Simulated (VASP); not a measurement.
# GaCu3 (R-3m) in VASP: notebook

GaCu3 is run at these levels: PBEsol; tasks: single point.

Everything below comes from runs of VASP 6.6.1. Logs are shortened: lines on timing, memory, paths and dates and some standing lists are left out, and cuts for length are marked.

## 1. The cell of the first run

The structure is trigonal, space group R-3m (No. 166). Conventional cell: a = 5.181 Å, b = 5.181 Å, c = 6.251 Å, α = 90.00°, β = 90.00°, γ = 120.00°. Within 3.4 Å of Ga (site symmetry -3m) lie 12 Cu at 2.56 to 2.59 Å. Within 3.4 Å of Cu (site symmetry 2/m) lie 4 Ga at 2.56 to 2.59 Å and 8 Cu at 2.56 to 2.59 Å.

## 2. Single point, PBEsol

The input, INCAR:

```
ALGO = Normal ; EDIFF = 1E-6
ENCUT = 600 ; GGA = PS
GGA_COMPAT = F ; ISIF = 2
ISMEAR = -1 ; LASPH = T
LCHARG = F ; LREAL = F
LWAVE = F ; NBANDS = 31
NELM = 120 ; PREC = Accurate
SIGMA = 0.1
```

The input, KPOINTS:

```
k-points
0
Gamma
  10 10 10
```

The input, POSCAR:

```
GaCu3
1.0
    3.6453950000     -0.0182269750     -0.0182269750
   -0.0182269750      3.6453950000     -0.0182269750
   -0.0182269750     -0.0182269750      3.6453950000
Ga Cu
1 3
Direct
    0.0000000000      0.0000000000      0.0000000000
    0.5000000000      0.0000000000      0.5000000000
    0.5000000000      0.5000000000      0.0000000000
    0.0000000000      0.5000000000      0.5000000000
```

Potentials or basis: VASP PAW PBE potentials, release 64 (Ga_d, Cu).

On the command line:

```sh
> cat potpaw_PBE.64/Ga_d/POTCAR potpaw_PBE.64/Cu/POTCAR > POTCAR
> mpirun -np 1 vasp_std > vasp.out
```

OUTCAR:

```text
EDIFF = 1E-6
   ENCUT = 600
   GGA = PS
   ISIF = 2
   ISMEAR = -1
   LASPH = T
   LREAL = F
   NELM = 120
   PREC = Accurate

 ion  position               nearest neighbor table
   1  0.000  0.000  0.000-   2 2.56   3 2.56   4 2.56   4 2.56   2 2.56   3 2.56   4 2.59   2 2.59
                             2 2.59   3 2.59   4 2.59   3 2.59
   2  0.500  0.000  0.500-   1 2.56   3 2.56   4 2.56   3 2.56   1 2.56   4 2.56   4 2.59   1 2.59
                             1 2.59   4 2.59   3 2.59   3 2.59
   3  0.500  0.500  0.000-   1 2.56   2 2.56   4 2.56   2 2.56   4 2.56   1 2.56   2 2.59   2 2.59
                             1 2.59   4 2.59   4 2.59   1 2.59
   4  0.000  0.500  0.500-   1 2.56   2 2.56   3 2.56   1 2.56   3 2.56   2 2.56   2 2.59   1 2.59
                             2 2.59   3 2.59   3 2.59   1 2.59

  LATTYP: Found a trigonal (rhomboedric) cell.
 ALAT       =     3.6454861337
 COS(alpha) =    -0.0099745013

  Lattice vectors:

 A1 = (   3.6453950000,  -0.0182269750,  -0.0182269750)
 A2 = (  -0.0182269750,   3.6453950000,  -0.0182269750)
 A3 = (  -0.0182269750,  -0.0182269750,   3.6453950000)

Analysis of symmetry for initial positions (statically):
=====================================================================
 Subroutine PRICEL returns:
 Original cell was already a primitive cell.

 Routine SETGRP: Setting up the symmetry group for a
 trigonal (rhombohedral) supercell.

 Subroutine GETGRP returns: Found 12 space group operations
 (whereof 12 operations were pure point group operations)
 out of a pool of 12 trial point group operations.

The static configuration has the point symmetry D_3d.

Analysis of symmetry for dynamics (positions and initial velocities):
=====================================================================
 Subroutine PRICEL returns:
 Original cell was already a primitive cell.

 Routine SETGRP: Setting up the symmetry group for a
 trigonal (rhombohedral) supercell.

 Subroutine GETGRP returns: Found 12 space group operations
 (whereof 12 operations were pure point group operations)
 out of a pool of 12 trial point group operations.

The dynamic configuration has the point symmetry D_3d.

 Subroutine INISYM returns: Found 12 space group operations
 (whereof 12 operations are pure point group operations),
 and found     1 'primitive' translations

----------------------------------------------------------------------------------------

                                     Primitive cell

  volume of cell :      48.4397

  direct lattice vectors                    reciprocal lattice vectors
     3.645395000 -0.018226975 -0.018226975     0.274332481  0.001378555  0.001378555
    -0.018226975  3.645395000 -0.018226975     0.001378555  0.274332481  0.001378555
    -0.018226975 -0.018226975  3.645395000     0.001378555  0.001378555  0.274332481

  length of vectors
     3.645486134  3.645486134  3.645486134     0.274339408  0.274339408  0.274339408

  position of ions in fractional coordinates (direct lattice)
     0.000000000  0.000000000  0.000000000
     0.500000000  1.000000000  0.500000000
     0.500000000  0.500000000  0.000000000
     1.000000000  0.500000000  0.500000000

  ion indices of the primitive-cell ions
   primitive index   ion index
                 1           1
                 2           2
                 3           3
                 4           4

----------------------------------------------------------------------------------------

 KPOINTS: k-points

Automatic generation of k-mesh.
 Grid dimensions read from file:
 generate k-points for:   10   10   10

 Generating k-lattice:

  Cartesian coordinates                     Fractional coordinates (reciprocal lattice)
     0.027433248  0.000137856  0.000137856     0.100000000  0.000000000  0.000000000
     0.000137856  0.027433248  0.000137856     0.000000000  0.100000000  0.000000000
     0.000137856  0.000137856  0.027433248     0.000000000  0.000000000  0.100000000

  Length of vectors
     0.027433941  0.027433941  0.027433941

  Shift w.r.t. Gamma in fractional coordinates (k-lattice)
     0.000000000  0.000000000  0.000000000

 Subroutine IBZKPT returns following result:
 ===========================================

 Found    116 irreducible k-points:

 Following reciprocal coordinates:
            Coordinates               Weight
  0.000000  0.000000  0.000000      1.000000
  0.100000  0.000000  0.000000      6.000000
  0.200000  0.000000  0.000000      6.000000
  0.300000  0.000000  0.000000      6.000000
  0.400000  0.000000  0.000000      6.000000
  0.500000  0.000000  0.000000      3.000000
[... 16 lines left out ...]
  0.300000  0.300000  0.000000      6.000000
  0.400000  0.300000  0.000000     12.000000
 [... further k-points ...]
   k-points           NKPTS =    116   k-points in BZ     NKDIM =    116   number of bands    NBANDS=     31
   number of dos      NEDOS =    301   number of ions     NIONS =      4
   total plane-waves  NPLWV =  27000
   dimension x,y,z NGX =    30 NGY =   30 NGZ =   30
   dimension x,y,z NGXF=    60 NGYF=   60 NGZF=   60
   ions per type =               1   3
   NGX,Y,Z   is equivalent  to a cutoff of  13.68, 13.68, 13.68 a.u.
   NGXF,Y,Z  is equivalent  to a cutoff of  27.36, 27.36, 27.36 a.u.
 SYSTEM =  unknown system
   PREC   = accura    normal or accurate (medium, high low for compatibility)
   ISTART =      0    job   : 0-new  1-cont  2-samecut
   ICHARG =      2    charge: 1-file 2-atom 10-const
   ISPIN  =      1    spin polarized calculation?
   LNONCOLLINEAR =      F non collinear calculations
   LSORBIT =      F    spin-orbit coupling
   LASPH  =      T    aspherical Exc in radial PAW
   ENCUT  =  600.0 eV  44.10 Ry    6.64 a.u.   7.28  7.28  7.28*2*pi/ulx,y,z
   NELM   =    120;   NELMIN=  2; NELMDL= -5     # of ELM steps
   EDIFF  = 0.1E-05   stopping-criterion for ELM
   LREAL  =      F    real-space projection
   EDIFFG = 0.1E-04   stopping-criterion for IOM
   NSW    =      0    number of steps for IOM
   IBRION =     -1    ionic relax: 0-MD 1-quasi-New 2-CG
   NFREE  =      0    steps in history (QN), initial steepest desc. (CG)
   ISIF   =      2    stress and relaxation
   ISYM   =      2    0-nonsym 1-usesym 2-fastsym
   POTIM  = 0.5000    time-step for ionic-motion
   TEBEG  =    0.0;   TEEND  =   0.0 temperature during run
   PSTRESS=    0.0 pullay stress
   NELECT =      46.0000    total number of electrons
   NUPDOWN=      -1.0000    fix difference up-down
   EMIN   =  10.00;   EMAX   =-10.00  energy-range for DOS
   EFERMI =   0.00;   METHOD = LEGACY
   ISMEAR =    -1;   SIGMA  =   0.10  broadening in eV -4-tet -1-fermi 0-gaus
   EFERMI_NEDOS =   21; number of points for ismear=-14 and -15
   IALGO  =     38    algorithm
   IMIX   =      4    mixing-type and parameters
     AMIX     =   0.40;   BMIX     =  1.00
     AMIX_MAG =   1.60;   BMIX_MAG =  1.00
  volume/ion in A,a.u.               =      12.11        81.72
  Fermi-wavevector in a.u.,A,eV,Ry     =   1.609140  3.040833 35.229980  2.589330
  Thomas-Fermi vector in A             =   2.704897
   LORBIT       =      0    0 simple, 1 ext, 2 COOP (PROOUT), +10 PAW based schemes
   GGA     = PS    functional components
   LHFCALC =     F    Hartree Fock is set to
   AEXX    =    0.0000 exact exchange contribution
   IVDW    =     0    specifies the selected vdW correction
   LEPSILON=     F    determine dielectric tensor
   LRPA    =     F    only Hartree local field effects (RPA)
 non-spin polarized calculation
  energy-cutoff  :      600.00
  volume of cell :       48.44
 maximum number of plane-waves:      1635
 NGX is ok and might be reduce to    30
   NGX = 15   NGY = 15   NGZ = 15

 number of electron      45.9999982 magnetization

 Free energy of the ion-electron system (eV)
  ---------------------------------------------------
  ext. energy  EPLUGINS =         0.00000000
  ---------------------------------------------------
  free energy    TOTEN  =       -16.74787129 eV

  energy without entropy =      -16.71267515  energy(sigma->0) =      -16.73027322

 E-fermi :   8.1653     XC(G=0): -12.9872

 val. band max:        8.1383427546   @ k =  -0.2000   0.3000   0.2000
 cond. band min:       8.1764492395   @ k =  -0.2000   0.1000   0.1000
 fundamental gap:      0.0381064849
 Fermi energy:         8.1653166080

 k-point     1 :       0.0000    0.0000    0.0000
  band No.  band energies     occupation
      1      -6.8425      2.00000
      2      -6.8425      2.00000
      3      -6.7912      2.00000
      4      -6.7912      2.00000
      5      -6.7900      2.00000
      6      -3.0791      2.00000
[... 23 lines left out ...]
     30      18.5936      0.00000
     31      19.7092      0.00000

 k-point     2 :       0.1000    0.0000    0.0000
  band No.  band energies     occupation
      1      -6.8409      2.00000
      2      -6.8356      2.00000
      3      -6.7914      2.00000
      4      -6.7911      2.00000
      5      -6.7898      2.00000
      6      -2.9643      2.00000
[... 23 lines left out ...]
     30      18.1539      0.00000
     31      19.3397      0.00000

 k-point     3 :       0.2000    0.0000    0.0000
  band No.  band energies     occupation
      1      -6.8366      2.00000
      2      -6.8177      2.00000
      3      -6.7921      2.00000
      4      -6.7915      2.00000
      5      -6.7887      2.00000
      6      -2.6229      2.00000
[... 23 lines left out ...]
     30      17.0387      0.00000
     31      18.2791      0.00000

 k-point     4 :       0.3000    0.0000    0.0000
  band No.  band energies     occupation
      1      -6.8312      2.00000
      2      -6.7965      2.00000
      3      -6.7930      2.00000
      4      -6.7919      2.00000
      5      -6.7869      2.00000
      6      -2.0680      2.00000
[... 23 lines left out ...]
     30      17.1208      0.00000
     31      18.5546      0.00000

 k-point     5 :       0.4000    0.0000    0.0000
  band No.  band energies     occupation
      1      -6.8270      2.00000
      2      -6.7937      2.00000
      3      -6.7935      2.00000
      4      -6.7860      2.00000
      5      -6.7777      2.00000
      6      -1.3503      2.00000
[... 23 lines left out ...]
     30      16.2219      0.00000
     31      21.3599      0.00000
[... 542 lines left out ...]
     30      18.0259      0.00000
     31      18.7638      0.00000

 k-point    22 :      -0.2000    0.2000    0.0000
  band No.  band energies     occupation
      1      -6.8246      2.00000
      2      -6.8018      2.00000
      3      -6.7974      2.00000
      4      -6.7904      2.00000
      5      -6.7899      2.00000
      6      -2.1857      2.00000
[... 23 lines left out ...]
     30      17.6643      0.00000
     31      18.1667      0.00000

 k-point    23 :       0.3000    0.3000    0.0000
  band No.  band energies     occupation
      1      -6.8154      2.00000
      2      -6.8061      2.00000
      3      -6.7916      2.00000
      4      -6.7892      2.00000
      5      -6.7641      2.00000
      6      -1.1029      2.00000
[... 23 lines left out ...]
     30      17.5639      0.00000
     31      19.1762      0.00000

 k-point    24 :       0.4000    0.3000    0.0000
  band No.  band energies     occupation
      1      -6.8220      2.00000
      2      -6.8029      2.00000
      3      -6.7919      2.00000
      4      -6.7891      2.00000
      5      -6.7485      2.00000
      6      -0.4559      2.00000
[... 23 lines left out ...]
     30      18.1125      0.00000
     31      19.8446      0.00000

 [... further k-points ...]

------------------------ aborting loop because EDIFF is reached ----------------------------------------

  FORCE on cell =-STRESS in cart. coord.  units (eV):
  Direction    XX          YY          ZZ          XY          YZ          ZX
  --------------------------------------------------------------------------------------
  -------------------------------------------------------------------------------------
  Total       -0.1784846     -0.1784846     -0.1784846      0.2325649      0.2325649      0.2325649
  in kB       -5.9035107     -5.9035107     -5.9035107      7.6922562      7.6922562      7.6922562
  external PRESSURE =      -5.9035107 kB  Pullay stress =       0.0000000 kB

 VOLUME and BASIS-vectors are now :
 -----------------------------------------------------------------------------
  energy-cutoff  :      600.00
  volume of cell :       48.44
      direct lattice vectors                 reciprocal lattice vectors
     3.645395000 -0.018226975 -0.018226975     0.274332481  0.001378555  0.001378555
    -0.018226975  3.645395000 -0.018226975     0.001378555  0.274332481  0.001378555
    -0.018226975 -0.018226975  3.645395000     0.001378555  0.001378555  0.274332481

 POSITION                                       TOTAL-FORCE (eV/Angst)
 -----------------------------------------------------------------------------------
      0.00000      0.00000      0.00000        -0.000000     -0.000000      0.000000
      1.81358     -0.01823      1.81358         0.000000      0.000000      0.000000
      1.81358      1.81358     -0.01823        -0.000000      0.000000      0.000000
     -0.01823      1.81358      1.81358         0.000000     -0.000000     -0.000000
 -----------------------------------------------------------------------------------
    total drift:                                0.000000      0.000000     -0.000000

  FREE ENERGIE OF THE ION-ELECTRON SYSTEM (eV)
  ---------------------------------------------------
  free  energy   TOTEN  =       -16.7478712938 eV

  energy  without entropy=      -16.7126751531  energy(sigma->0) =      -16.73027322
```

Run time: 2.6 min. Hardware: 1 thread of Intel Xeon Platinum 8488C (Sapphire Rapids), shared host; peak memory 0.3 GiB.

Results:

```yaml
Free_energy: -16.7479 eV
Pressure: -0.6 GPa
Band_gap_on_the_k_mesh: zero (bands 23 and 24 overlap by 5.12 eV)
```

Caveat: the PAW data sets were made with another functional, which shifts forces and pressure a little.

## 3. Single point, PBEsol

The input, INCAR:

```
PREC     = Accurate       # precision mode
ENCUT    = 600            # plane-wave cutoff, eV
EDIFF    = 1E-6           # SCF threshold, eV
ISMEAR   = -1             # smearing method
SIGMA    = 0.1            # smearing width, eV
LREAL    = F              # projectors in reciprocal space
LASPH    = T              # aspherical terms in the spheres
NELM     = 120            # most SCF steps
ALGO     = Normal         # electronic algorithm
ISIF     = 2              # what is computed and relaxed
LWAVE    = F              # write WAVECAR
LCHARG   = F              # write CHGCAR
GGA      = PS             # functional
NBANDS   = 31             # bands
GGA_COMPAT= F
```

The input, KPOINTS:

```
Automatic mesh
0
Gamma
  10 10 10
```

The input, POSCAR:

```
GaCu3
1.0
    3.6453950000      0.0182269750      0.0182269750
    0.0182269750      3.6453950000      0.0182269750
    0.0182269750      0.0182269750      3.6453950000
Ga Cu
1 3
Direct
    0.0000000000      0.0000000000      0.0000000000
    0.5000000000      0.0000000000      0.5000000000
    0.5000000000      0.5000000000      0.0000000000
    0.0000000000      0.5000000000      0.5000000000
```

Potentials or basis: VASP PAW PBE potentials, release 64 (Ga_d, Cu).

On the command line:

```sh
> cat potpaw_PBE.64/Ga_d/POTCAR potpaw_PBE.64/Cu/POTCAR > POTCAR
> mpirun -np 1 vasp_std > vasp.out
```

Wall time 2.6 min (1 thread of Intel Xeon Platinum 8488C (Sapphire Rapids), shared host); peak memory 0.3 GiB.

It converged, with:

- Free energy: -16.7479 eV
- Pressure: -0.6 GPa
- Band gap on the k mesh: zero (bands 23 and 24 overlap by 5.12 eV)

Stress tensor (GPa, compression positive):
```
-0.58 -0.78 -0.78
-0.78 -0.58 -0.78
-0.78 -0.78 -0.58
```

Levels at points of the mesh, in eV from the Fermi level:
```tsv
k point	band 21	band 22	band 23	band 24	band 25	band 26
(0.00, 0.00, 0.00)	-2.01	-0.51	-0.51	-0.46	3.68	5.15
(0.50, 0.00, 0.00)	-2.43	-2.01	3.45	3.54	4.47	4.60
(0.50, 0.50, 0.00)	-2.53	-2.34	-1.25	-1.17	5.92	6.74
(0.50, 0.50, 0.50)	-2.19	-2.19	-2.15	-1.47	0.04	2.03
```

Caveat: the PAW data sets were made with another functional, which shifts forces and pressure a little.
